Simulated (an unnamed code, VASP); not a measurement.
## CrSBr: VASP beside the unnamed code

Aim: how closely do two programs agree when they are given the same cell, functional and k mesh?

Method: plane waves, with VASP 6.6.1 beside it; band structure at LDA, band structure at PBE and band structure at LDA, DFT+U, in the unnamed code.

In doubt: warnings of the run leave room for a lower electronic state, so energies may not be the lowest and differences between runs may mislead.

## (1) The starting structure

Symmetry: Pmmn, No. 59, orthorhombic system. Conventional cell: a = 3.540 Å, b = 4.755 Å, c = 8.394 Å, α = 90.00°, β = 90.00°, γ = 90.00°. Nearest to Br lie 2 Cr at 2.51 Å. Nearest to Cr lie 4 S at 2.39 to 2.42 Å and 2 Br at 2.51 Å. Nearest to S lie 4 Cr at 2.39 to 2.42 Å. Farther neighbours and most contacts between anions are not listed.

As a file:

```xyz
6
Lattice="3.5405 0.0000 0.0000 0.0000 4.7555 0.0000 0.0000 0.0000 8.3940" Properties=species:S:1:pos:R:3 pbc="T T T"
Br    1.7702    2.3777    2.8040
Br    0.0000    0.0000    5.5901
Cr    0.0000    2.3777    1.0178
Cr    1.7702    0.0000    7.3762
S     0.0000    0.0000    0.5918
S     1.7702    2.3777    7.8023
```

## (2) VASP: band structure, LDA

The same path points are solved in both programs, so levels can be compared one by one.

Lines of VASP's logs that name or quote its potential files are left out.

The input, INCAR:

```
SYSTEM = CrSBr
PREC = Accurate
ENCUT = 350
EDIFF = 1E-06
NELM = 100
ISMEAR = 0
SIGMA = 0.03
LREAL = .FALSE.
ALGO = Normal
GGA = CA
NBANDS = 44
ISPIN = 2
MAGMOM = 0 0 3 -3 0 0
LMAXMIX = 4
LORBIT = 11
LWAVE = .FALSE.
LCHARG = .FALSE.
KPAR = 4
```

The input, POSCAR:

```
CrSBr
1.0
    3.5404561400      0.0000000000      0.0000000000
    0.0000000000      4.7554718500      0.0000000000
    0.0000000000      0.0000000000      8.3940423500
Br Cr S
2 2 2
Direct
    0.5000000000      0.5000000000      0.3340421400
    0.0000000000      0.0000000000      0.6659578600
    0.0000000000      0.5000000000      0.1212566000
    0.5000000000      0.0000000000      0.8787434000
    0.0000000000      0.0000000000      0.0704985700
    0.5000000000      0.5000000000      0.9295014300
```

The input, KPOINTS:

```
Automatic mesh
0
Gamma
6 6 4
0 0 0
```

The input, KPOINTS_OPT:

```
Line mode
8
Line-mode
Reciprocal
  0.00000000   0.00000000   0.00000000 GAMMA
  0.50000000   0.00000000   0.00000000 X

  0.50000000   0.00000000   0.00000000 X
  0.50000000   0.50000000   0.00000000 S

  0.50000000   0.50000000   0.00000000 S
  0.00000000   0.50000000   0.00000000 Y

  0.00000000   0.50000000   0.00000000 Y
  0.00000000   0.00000000   0.00000000 GAMMA

  0.00000000   0.00000000   0.00000000 GAMMA
  0.00000000   0.00000000   0.50000000 Z

  0.00000000   0.00000000   0.50000000 Z
  0.50000000   0.00000000   0.50000000 U

  0.50000000   0.00000000   0.50000000 U
  0.50000000   0.50000000   0.50000000 R

  0.50000000   0.50000000   0.50000000 R
  0.00000000   0.50000000   0.50000000 T

  0.00000000   0.50000000   0.50000000 T
  0.00000000   0.00000000   0.50000000 Z

  0.00000000   0.50000000   0.00000000 Y
  0.00000000   0.50000000   0.50000000 T

  0.50000000   0.00000000   0.50000000 U
  0.50000000   0.00000000   0.00000000 X

  0.50000000   0.50000000   0.00000000 S
  0.50000000   0.50000000   0.50000000 R
```

PAW data sets: Br, Cr_pv and S (LDA family, release 64).

Command:

```sh
> mpirun -np 4 vasp_std
```

Numbers of over 12 decimals in the logs are rounded to 6 here.

What it wrote:

```text
[banner, memory and clock lines left out]
running    4 mpi-ranks, on    1 nodes
 distrk:  each k-point on    1 cores,    4 groups
 distr:  one band on    1 cores,    1 groups

 POSCAR found type information on POSCAR BrCrS
 POSCAR found :  3 types and       6 ions
 LDA part: xc-table for (Slater(with rela. corr.)+CA(PZ))
 , standard interpolation
 POSCAR, INCAR and KPOINTS ok, starting setup
 FFT: planning ... GRIDC
 FFT: planning ... GRID_SOFT
 FFT: planning ... GRID
 WAVECAR not read
 entering main loop
       N       E                     dE             d eps       ncg     rms          rms(c)
DAV:   1     0.368001619061E+03    0.36800E+03   -0.19893E+04  9248   0.788E+02
DAV:   2    -0.129421438605E+02   -0.38094E+03   -0.35740E+03  9264   0.252E+02
DAV:   3    -0.417347952808E+02   -0.28793E+02   -0.28336E+02 10124   0.749E+01
DAV:   4    -0.422739699427E+02   -0.53917E+00   -0.53729E+00 10040   0.105E+01
DAV:   5    -0.422935375773E+02   -0.19568E-01   -0.19502E-01 13416   0.171E+00    0.189E+01
DAV:   6    -0.415374912885E+02    0.75605E+00   -0.21179E+01 10068   0.408E+01    0.215E+01
DAV:   7    -0.384668166464E+02    0.30707E+01   -0.14641E+01  9624   0.394E+01    0.782E+00
DAV:   8    -0.383180407139E+02    0.14878E+00   -0.14537E+00 10500   0.633E+00    0.335E+00
DAV:   9    -0.382963520608E+02    0.21689E-01   -0.20674E-01 11608   0.349E+00    0.156E+00
DAV:  10    -0.382864345585E+02    0.99175E-02   -0.63308E-02 10280   0.196E+00    0.646E-01
DAV:  11    -0.382860282748E+02    0.40628E-03   -0.36855E-03 10732   0.375E-01    0.278E-01
DAV:  12    -0.382859502580E+02    0.78017E-04   -0.93605E-04 11576   0.195E-01    0.141E-01
DAV:  13    -0.382859490740E+02    0.11840E-05   -0.15350E-04 10588   0.659E-02    0.823E-02
DAV:  14    -0.382859356039E+02    0.13470E-04   -0.55294E-05 10756   0.510E-02    0.275E-02
DAV:  15    -0.382859364866E+02   -0.88267E-06   -0.11770E-05 10156   0.141E-02    0.949E-03
DAV:  16    -0.382859365449E+02   -0.58252E-07   -0.70854E-07  6124   0.393E-03
   1 F= -.38285937E+02 E0= -.38285937E+02  d E =-.370141E-16  mag=    -0.0000
 Start KPOINTS_OPT (optional k-point list driver)
k-point batch [1-48\96]
       N       E                     dE             ncg
DAV:   1    -0.766377976737E+04   -0.42646E+05     9248
DAV:   2    -0.253328016332E+05   -0.17669E+05     9460
DAV:   3    -0.265906899388E+05   -0.12579E+04    10176
DAV:   4    -0.266140959914E+05   -0.23406E+02    10476
DAV:   5    -0.266148106898E+05   -0.71470E+00    11836
DAV:   6    -0.266148223363E+05   -0.11646E-01    10000
DAV:   7    -0.266148225674E+05   -0.23108E-03     9948
DAV:   8    -0.266148225737E+05   -0.63760E-05     7932
DAV:   9    -0.266148225741E+05   -0.41822E-06     7192
k-point batch [49-96\96]
       N       E                     dE             ncg
DAV:   1    -0.798553894590E+04   -0.60201E+05     9344
DAV:   2    -0.255008193083E+05   -0.17515E+05     9444
DAV:   3    -0.267506605958E+05   -0.12498E+04    10212
DAV:   4    -0.267739098375E+05   -0.23249E+02    10412
DAV:   5    -0.267746296753E+05   -0.71984E+00    12108
DAV:   6    -0.267746404863E+05   -0.10811E-01    10048
DAV:   7    -0.267746406914E+05   -0.20508E-03    10052
DAV:   8    -0.267746406967E+05   -0.52900E-05     7828
DAV:   9    -0.267746406971E+05   -0.42331E-06     7132
```

From OUTCAR (step 2):

```text
ion  position               nearest neighbor table
   1  0.500  0.500  0.334-   3 2.51   3 2.51
   2  0.000  0.000  0.666-   4 2.51   4 2.51
   3  0.000  0.500  0.121-   6 2.39   6 2.39   5 2.42   5 2.42   1 2.51   1 2.51
   4  0.500  0.000  0.879-   5 2.39   5 2.39   6 2.42   6 2.42   2 2.51   2 2.51
   5  0.000  0.000  0.070-   4 2.39   4 2.39   3 2.42   3 2.42
   6  0.500  0.500  0.930-   3 2.39   3 2.39   4 2.42   4 2.42

  LATTYP: Found a simple orthorhombic cell.
 ALAT       =     3.5404561400
 B/A-ratio  =     1.3431805570
 C/A-ratio  =     2.3708929070

 Subroutine GETGRP returns: Found  8 space group operations
 (whereof  4 operations were pure point group operations)

The static configuration has the point symmetry C_2v.
 The point group associated with its full space group is D_2h.

 Found     48 irreducible k-points:

   k-points           NKPTS =     48   k-points in BZ     NKDIM =     48   number of bands    NBANDS=     44

   dimension x,y,z NGX =    24 NGY =   30 NGZ =   54
   dimension x,y,z NGXF=    48 NGYF=   60 NGZF=  108

   ENCUT  =  350.0 eV  25.72 Ry    5.07 a.u.   5.40  7.25 12.80*2*pi/ulx,y,z

   NELECT =      50.0000    total number of electrons

 k-points in reciprocal lattice and weights: Automatic mesh
   0.00000000  0.00000000  0.00000000       0.007
   0.16666667  0.00000000  0.00000000       0.014
   0.33333333  0.00000000  0.00000000       0.014
   0.50000000  0.00000000  0.00000000       0.007
   0.00000000  0.16666667  0.00000000       0.014
   0.16666667  0.16666667  0.00000000       0.028
   0.33333333  0.16666667  0.00000000       0.028
   0.50000000  0.16666667  0.00000000       0.014
   0.00000000  0.33333333  0.00000000       0.014
[...]
0.33333333  0.50000000  0.50000000       0.014
   0.50000000  0.50000000  0.50000000       0.007

 average (electrostatic) potential at core
       1 -68.5638       2 -68.5638       3 -74.0063       4 -74.0063       5 -88.9714
       6 -88.9714

 E-fermi :   2.9572

 spin component 1
 k-point     1 :       0.0000    0.0000    0.0000
  band No.  band energies     occupation
    ...
     21       1.6894      1.00000
     22       1.9700      1.00000
     23       2.0255      1.00000
     24       2.1739      1.00000
     25       2.7625      1.00000
     26       3.1241      0.00000
     27       3.9442      0.00000
     28       4.1791      0.00000
     29       4.6851      0.00000
     30       4.7596      0.00000
    ...

 k-point     2 :       0.1667    0.0000    0.0000
  band No.  band energies     occupation
    ...
     21       1.2045      1.00000
     22       1.5209      1.00000
     23       2.1468      1.00000
     24       2.3612      1.00000
     25       2.6976      1.00000
     26       3.2387      0.00000
     27       4.2125      0.00000
     28       4.2554      0.00000
     29       4.3249      0.00000
     30       4.6396      0.00000
    ...

 k-point     3 :       0.3333    0.0000    0.0000
  band No.  band energies     occupation
    ...
     21       0.7862      1.00000
     22       0.9764      1.00000
     23       2.1173      1.00000
     24       2.3763      1.00000
     25       2.5585      1.00000
     26       3.2464      0.00000
     27       4.2682      0.00000
     28       4.3246      0.00000
     29       4.3581      0.00000
     30       4.5913      0.00000
    ...

 k-point     4 :       0.5000    0.0000    0.0000
  band No.  band energies     occupation
    ...
     21       0.8255      1.00000
     22       0.9627      1.00000
     23       2.0250      1.00000
     24       2.1969      1.00000
     25       2.4906      1.00000
     26       3.2556      0.00000
     27       4.1319      0.00000
     28       4.3414      0.00000
     29       4.4868      0.00000
     30       4.5790      0.00000
    ...

 k-point     5 :       0.0000    0.1667    0.0000
  band No.  band energies     occupation
    ...
     21       1.4355      1.00000
     22       1.4964      1.00000
     23       2.0275      1.00000
     24       2.3283      1.00000
     25       2.4725      1.00000
     26       3.7390      0.00000
     27       4.0228      0.00000
     28       4.0933      0.00000
     29       4.6120      0.00000
     30       4.9444      0.00000
    ...

 k-point     6 :       0.1667    0.1667    0.0000
  band No.  band energies     occupation
    ...
     21       1.2491      1.00000
     22       1.5691      1.00000
     23       2.0746      1.00000
     24       2.3588      1.00000
     25       2.4419      1.00000
     26       3.8582      0.00000
     27       4.0049      0.00000
     28       4.2901      0.00000
     29       4.5072      0.00000
     30       4.6496      0.00000
    ...

  Total       -5.4399303     -4.5794851     -4.7837308      0.0000000      0.0000000      0.0000000
  in kB      -61.6708494    -51.9162411    -54.2317134      0.0000000      0.0000000      0.0000000
  external PRESSURE =     -55.9396013 kB  Pullay stress =       0.0000000 kB

  energy-cutoff  :      350.00
  volume of cell :      141.33
      direct lattice vectors                 reciprocal lattice vectors
     3.540456140  0.000000000  0.000000000     0.282449481  0.000000000  0.000000000
     0.000000000  4.755471850  0.000000000     0.000000000  0.210284075  0.000000000
     0.000000000  0.000000000  8.394042350     0.000000000  0.000000000  0.119132113

 POSITION                                       TOTAL-FORCE (eV/Angst)
 -----------------------------------------------------------------------------------
      1.77023      2.37774      2.80396         0.000000      0.000000     -0.479710
      0.00000      0.00000      5.59008         0.000000      0.000000      0.479710
      0.00000      2.37774      1.01783         0.000000      0.000000     -0.232924
      1.77023      0.00000      7.37621         0.000000      0.000000      0.232924
      0.00000      0.00000      0.59177         0.000000      0.000000     -0.487530
      1.77023      2.37774      7.80227         0.000000      0.000000      0.487530
 -----------------------------------------------------------------------------------
    total drift:                                0.000000      0.000000      0.000000

  FREE ENERGIE OF THE ION-ELECTRON SYSTEM (eV)
  ---------------------------------------------------
  free  energy   TOTEN  =       -38.2859365449 eV

  energy  without entropy=      -38.2859365449  energy(sigma->0) =      -38.28593654

 total charge
# of ion       s       p       d       tot
------------------------------------------
    1        1.615   3.209   0.022   4.846
    2        1.615   3.209   0.022   4.846
    3        0.276   6.262   4.086  10.624
    4        0.276   6.262   4.086  10.624
    5        1.331   2.378   0.000   3.709
    6        1.331   2.378   0.000   3.709
--------------------------------------------------
tot          6.444  23.697   8.215  38.356

 magnetization (x)
# of ion       s       p       d       tot
------------------------------------------
    1        0.000   0.002   0.006   0.008
    2       -0.000  -0.002  -0.006  -0.008
    3        0.018   0.017   2.726   2.761
    4       -0.018  -0.017  -2.726  -2.761
    5       -0.001   0.019   0.000   0.018
    6        0.001  -0.019   0.000  -0.018
--------------------------------------------------
tot          0.000   0.000   0.000   0.000

[... 1 further part left out ...]
```

The run ends at a pressure of -5.59 GPa, with forces up to 0.49 eV/Å.

(Part 1 of 3 ends here.)

[Lines on the potential files, build, host, timing and source positions are cut from VASP's logs without a mark.]

[Logs are printed without paths, hosts, clocks, repeated set-up lines and the standing remarks that a program may print on its own settings, such as how far it seeks lower states.]

[Hosts, paths, dates, database ids (printed as entryN), source tags and the programs' standing remarks are cut or masked in the printed files.]
